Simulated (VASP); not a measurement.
# MnIr (P4/mmm) in VASP: further runs

The runs below take MnIr through single point, with PBEsol+D3(BJ).

Everything below comes from runs of VASP 6.6.1. Logs are shortened: lines on timing, memory, paths and dates and some standing lists are left out, and cuts for length are marked.

### Step 1. The cell of the first run

It takes space group P4/mmm (No. 123, tetragonal). The conventional cell has a = 2.726 Å, b = 2.726 Å, c = 3.643 Å, α = 90.00°, β = 90.00°, γ = 90.00°. Within 3.5 Å of Mn (site symmetry 4/mmm) lie 8 Ir at 2.65 Å and 4 Mn at 2.73 Å. Ir (site symmetry 4/mmm) has 8 Mn at 2.65 Å and 4 Ir at 2.73 Å within 3.5 Å.

### Step 2. Single point, PBEsol+D3(BJ), collinear spin, ferromagnetic start

INCAR

```
PREC = Accurate
ENCUT = 520
EDIFF = 1E-6
ISMEAR = -1
SIGMA = 0.3
LREAL = F
LASPH = T
NELM = 150
ALGO = Normal
ISIF = 2
LWAVE = F
LCHARG = T
ISPIN = 2
MAGMOM = 2.13 -0.06
LORBIT = 11
NUPDOWN = 1.9
LMAXMIX = 4
GGA = PS
IVDW = 12
LELF = T
LVHAR = T
NBANDS = 22
```

KPOINTS

```
Automatic mesh
0
Gamma
  10 10 8
```

POSCAR

```
MnIr
1.0
    2.7258966400      0.0000000000      0.0000000000
    0.0000000000      2.7258966400      0.0000000000
    0.0000000000      0.0000000000      3.6430000000
Mn Ir
1 1
Direct
    0.5000000000      0.5000000000      0.5000000000
    0.0000000000      0.0000000000      0.0000000000
```

Potentials or basis: VASP PAW PBE potentials, release 64 (Mn_pv, Ir).

On the command line:

```sh
cat potpaw_PBE.64/Mn_pv/POTCAR potpaw_PBE.64/Ir/POTCAR > POTCAR
mpirun -np 1 vasp_std > vasp.out
```

OUTCAR:

```text
PREC = Accurate
   ENCUT = 520
   EDIFF = 1E-6
   ISMEAR = -1
   LREAL = F
   LASPH = T
   NELM = 150
   ISIF = 2
   ISPIN = 2
   LORBIT = 11
   NUPDOWN = 1.9
   GGA = PS
   IVDW = 12
 IVDW          = 12

 ion  position               nearest neighbor table
   1  0.500  0.500  0.500-   2 2.65   2 2.65   2 2.65   2 2.65   2 2.65   2 2.65   2 2.65   2 2.65

   2  0.000  0.000  0.000-   1 2.65   1 2.65   1 2.65   1 2.65   1 2.65   1 2.65   1 2.65   1 2.65

  LATTYP: Found a simple tetragonal cell.
 ALAT       =     2.7258966400
 C/A-ratio  =     1.3364409885

  Lattice vectors:

 A1 = (   2.7258966400,   0.0000000000,   0.0000000000)
 A2 = (   0.0000000000,   2.7258966400,   0.0000000000)
 A3 = (   0.0000000000,   0.0000000000,   3.6430000000)

Analysis of symmetry for initial positions (statically):
=====================================================================
 Subroutine PRICEL returns:
 Original cell was already a primitive cell.

 Routine SETGRP: Setting up the symmetry group for a
 simple tetragonal supercell.

 Subroutine GETGRP returns: Found 16 space group operations
 (whereof 16 operations were pure point group operations)
 out of a pool of 16 trial point group operations.

The static configuration has the point symmetry D_4h.

Analysis of symmetry for dynamics (positions and initial velocities):
=====================================================================
 Subroutine PRICEL returns:
 Original cell was already a primitive cell.

 Routine SETGRP: Setting up the symmetry group for a
 simple tetragonal supercell.

 Subroutine GETGRP returns: Found 16 space group operations
 (whereof 16 operations were pure point group operations)
 out of a pool of 16 trial point group operations.

The dynamic configuration has the point symmetry D_4h.

Analysis of structural, dynamic, and magnetic symmetry:
=====================================================================
 Subroutine PRICEL returns:
 Original cell was already a primitive cell.

 Routine SETGRP: Setting up the symmetry group for a
 simple tetragonal supercell.

 Subroutine GETGRP returns: Found 16 space group operations
 (whereof 16 operations were pure point group operations)
 out of a pool of 16 trial point group operations.

The overall configuration has the point symmetry D_4h.

 Subroutine INISYM returns: Found 16 space group operations
 (whereof 16 operations are pure point group operations),
 and found     1 'primitive' translations

----------------------------------------------------------------------------------------

                                     Primitive cell

  volume of cell :      27.0694

  direct lattice vectors                    reciprocal lattice vectors
     2.725896640  0.000000000  0.000000000     0.366851767  0.000000000  0.000000000
     0.000000000  2.725896640  0.000000000     0.000000000  0.366851767  0.000000000
     0.000000000  0.000000000  3.643000000     0.000000000  0.000000000  0.274499039

  length of vectors
     2.725896640  2.725896640  3.643000000     0.366851767  0.366851767  0.274499039

  position of ions in fractional coordinates (direct lattice)
     0.500000000  0.500000000  0.500000000
     0.000000000  0.000000000  0.000000000

  ion indices of the primitive-cell ions
   primitive index   ion index
                 1           1
                 2           2

----------------------------------------------------------------------------------------

 KPOINTS: Automatic mesh

Automatic generation of k-mesh.
 Grid dimensions read from file:
 generate k-points for:   10   10    8

 Generating k-lattice:

  Cartesian coordinates                     Fractional coordinates (reciprocal lattice)
     0.036685177  0.000000000  0.000000000     0.100000000  0.000000000  0.000000000
     0.000000000  0.036685177  0.000000000     0.000000000  0.100000000  0.000000000
     0.000000000  0.000000000  0.034312380     0.000000000  0.000000000  0.125000000

  Length of vectors
     0.036685177  0.036685177  0.034312380

  Shift w.r.t. Gamma in fractional coordinates (k-lattice)
     0.000000000  0.000000000  0.000000000

 Subroutine IBZKPT returns following result:
 ===========================================

 Found    105 irreducible k-points:

 Following reciprocal coordinates:
            Coordinates               Weight
  0.000000  0.000000  0.000000      1.000000
  0.100000  0.000000  0.000000      4.000000
  0.200000  0.000000  0.000000      4.000000
  0.300000  0.000000  0.000000      4.000000
  0.400000  0.000000  0.000000      4.000000
  0.500000  0.000000  0.000000      2.000000
[... 16 lines left out ...]
  0.100000  0.000000  0.125000      8.000000
  0.200000  0.000000  0.125000      8.000000
 [... further k-points ...]
   k-points           NKPTS =    105   k-points in BZ     NKDIM =    105   number of bands    NBANDS=     22
   number of dos      NEDOS =    301   number of ions     NIONS =      2
   total plane-waves  NPLWV =  11200
   dimension x,y,z NGX =    20 NGY =   20 NGZ =   28
   dimension x,y,z NGXF=    40 NGYF=   40 NGZF=   56
   ions per type =               1   1
   NGX,Y,Z   is equivalent  to a cutoff of  12.20, 12.20, 12.78 a.u.
   NGXF,Y,Z  is equivalent  to a cutoff of  24.40, 24.40, 25.56 a.u.
 SYSTEM =  unknown system
   PREC   = accura    normal or accurate (medium, high low for compatibility)
   ISTART =      0    job   : 0-new  1-cont  2-samecut
   ICHARG =      2    charge: 1-file 2-atom 10-const
   ISPIN  =      2    spin polarized calculation?
   LNONCOLLINEAR =      F non collinear calculations
   LSORBIT =      F    spin-orbit coupling
   LASPH  =      T    aspherical Exc in radial PAW
   ENCUT  =  520.0 eV  38.22 Ry    6.18 a.u.   5.07  5.07  6.77*2*pi/ulx,y,z
   NELM   =    150;   NELMIN=  2; NELMDL= -5     # of ELM steps
   EDIFF  = 0.1E-05   stopping-criterion for ELM
   LREAL  =      F    real-space projection
   EDIFFG = 0.1E-04   stopping-criterion for IOM
   NSW    =      0    number of steps for IOM
   IBRION =     -1    ionic relax: 0-MD 1-quasi-New 2-CG
   NFREE  =      0    steps in history (QN), initial steepest desc. (CG)
   ISIF   =      2    stress and relaxation
   ISYM   =      2    0-nonsym 1-usesym 2-fastsym
   POTIM  = 0.5000    time-step for ionic-motion
   TEBEG  =    0.0;   TEEND  =   0.0 temperature during run
   PSTRESS=    0.0 pullay stress
   NELECT =      22.0000    total number of electrons
   NUPDOWN=       1.9000    fix difference up-down
   EMIN   =  10.00;   EMAX   =-10.00  energy-range for DOS
   EFERMI =   0.00;   METHOD = LEGACY
   ISMEAR =    -1;   SIGMA  =   0.30  broadening in eV -4-tet -1-fermi 0-gaus
   EFERMI_NEDOS =   21; number of points for ismear=-14 and -15
   IALGO  =     38    algorithm
   IMIX   =      4    mixing-type and parameters
     AMIX     =   0.40;   BMIX     =  1.00
     AMIX_MAG =   1.60;   BMIX_MAG =  1.00
  volume/ion in A,a.u.               =      13.53        91.34
  Fermi-wavevector in a.u.,A,eV,Ry     =   1.527764  2.887056 31.756873  2.334064
  Thomas-Fermi vector in A             =   2.635616
   LORBIT       =     11    0 simple, 1 ext, 2 COOP (PROOUT), +10 PAW based schemes
   GGA     = PS    functional components
   LHFCALC =     F    Hartree Fock is set to
   AEXX    =    0.0000 exact exchange contribution
   IVDW    =    12    specifies the selected vdW correction
   LEPSILON=     F    determine dielectric tensor
   LRPA    =     F    only Hartree local field effects (RPA)
 spin polarized calculation
  energy-cutoff  :      520.00
  volume of cell :       27.07
 maximum number of plane-waves:       744
   NGX = 11   NGY = 11   NGZ = 13

 number of electron      21.9999997 magnetization       1.9000529

 Free energy of the ion-electron system (eV)
  ---------------------------------------------------
  ext. energy  EPLUGINS =         0.00000000
  ---------------------------------------------------
  free energy    TOTEN  =       -20.05909519 eV

  energy without entropy =      -19.26593183  energy(sigma->0) =      -19.66251351

 E-fermi :   9.0807     XC(G=0): -13.6118

 val. band max:        9.0932282625   @ k =   0.3000   0.3000   0.0000
 cond. band min:       9.0902946244   @ k =   0.2000   0.2000   0.2500
 fundamental gap:     -0.0029336382
 Fermi energy:         9.0960577568

 spin component 1

 k-point     1 :       0.0000    0.0000    0.0000
  band No.  band energies     occupation
      1     -39.8961      1.00000
      2     -39.7162      1.00000
      3     -39.7162      1.00000
      4      -0.4591      1.00000
      5       2.9622      1.00000
      6       3.2226      1.00000
[... 14 lines left out ...]
     21      29.5175      0.00000
     22      30.6961      0.00000
[... 552 lines left out ...]
  band No.  band energies     occupation
      1     -39.8935      1.00000
      2     -39.7703      1.00000
      3     -39.7121      1.00000
      4       0.7356      1.00000
      5       3.5608      1.00000
      6       4.0804      1.00000
[... 14 lines left out ...]
     21      29.1856      0.00000
     22      32.5139      0.00000

 [... further k-points ...]

 spin component 2

 k-point     1 :       0.0000    0.0000    0.0000
  band No.  band energies     occupation
      1     -37.7904      1.00000
      2     -37.6680      1.00000
      3     -37.6680      1.00000
      4      -0.3053      1.00000
      5       3.3391      1.00000
      6       3.3753      1.00000
[... 14 lines left out ...]
     21      29.9585      0.00000
     22      30.8358      0.00000
[... 552 lines left out ...]
  band No.  band energies     occupation
      1     -37.7876      1.00000
      2     -37.7268      1.00000
      3     -37.6636      1.00000
      4       0.8923      1.00000
      5       3.8231      1.00000
      6       4.3597      1.00000
[... 14 lines left out ...]
     21      29.5611      0.00000
     22      32.6797      0.00000

 [... further k-points ...]

------------------------ aborting loop because EDIFF is reached ----------------------------------------

 Edisp (eV)   -0.97617

 E8    (eV) :    -0.6703

  FORCE on cell =-STRESS in cart. coord.  units (eV):
  Direction    XX          YY          ZZ          XY          YZ          ZX
  --------------------------------------------------------------------------------------
  -------------------------------------------------------------------------------------
  Total      -3.57423    -3.57423    -3.13346     0.00000     0.00000    -0.00000
  in kB    -211.55091  -211.55091  -185.46263     0.00000     0.00000    -0.00000
  external pressure =     -202.85 kB  Pullay stress =        0.00 kB

 VOLUME and BASIS-vectors are now :
 -----------------------------------------------------------------------------
  energy-cutoff  :      520.00
  volume of cell :       27.07
      direct lattice vectors                 reciprocal lattice vectors
     2.725896640  0.000000000  0.000000000     0.366851767  0.000000000  0.000000000
     0.000000000  2.725896640  0.000000000     0.000000000  0.366851767  0.000000000
     0.000000000  0.000000000  3.643000000     0.000000000  0.000000000  0.274499039

 POSITION                                       TOTAL-FORCE (eV/Angst)
 -----------------------------------------------------------------------------------
      1.36295      1.36295      1.82150         0.000000      0.000000      0.000000
      0.00000      0.00000      0.00000         0.000000      0.000000      0.000000
 -----------------------------------------------------------------------------------
    total drift:                               -0.000000      0.000000      0.000000

  FREE ENERGIE OF THE ION-ELECTRON SYSTEM (eV)
  ---------------------------------------------------
  free  energy   TOTEN  =       -21.0352622577 eV

  energy  without entropy=      -20.2420988937  energy(sigma->0) =      -20.63868058

 total charge

# of ion       s       p       d       tot
------------------------------------------
    1        0.343   6.324   5.031  11.698
    2        0.711   0.689   6.941   8.341
--------------------------------------------------
tot          1.053   7.013  11.973  20.039

 magnetization (x)

# of ion       s       p       d       tot
------------------------------------------
    1        0.007   0.014   1.923   1.944
    2       -0.020  -0.028  -0.055  -0.103
--------------------------------------------------
tot         -0.013  -0.014   1.868   1.841
```

It took 2 min on 1 thread of Intel Xeon 8259CL, shared host; peak memory 0.23 GiB.

Results:

| Property | Result |
| --- | --- |
| Free energy | -21.0353 eV |
| Pressure | -20.3 GPa |
| Net moment | 1.90 μB per cell |
| Site moments | Mn +1.94; Ir -0.10 μB |
| Valence electrons inside the program's atomic spheres | Mn 11.70; Ir 8.34 |
| Dispersion energy per atom | -0.488 eV |

Caveat: the cell stands under tension; the PAW data sets were made with another functional, which shifts forces and pressure a little; spin-orbit coupling is left out, which moves the levels of the heavy elements; the total moment is fixed, so each spin has its own Fermi level.

[end of part 1 of 2]
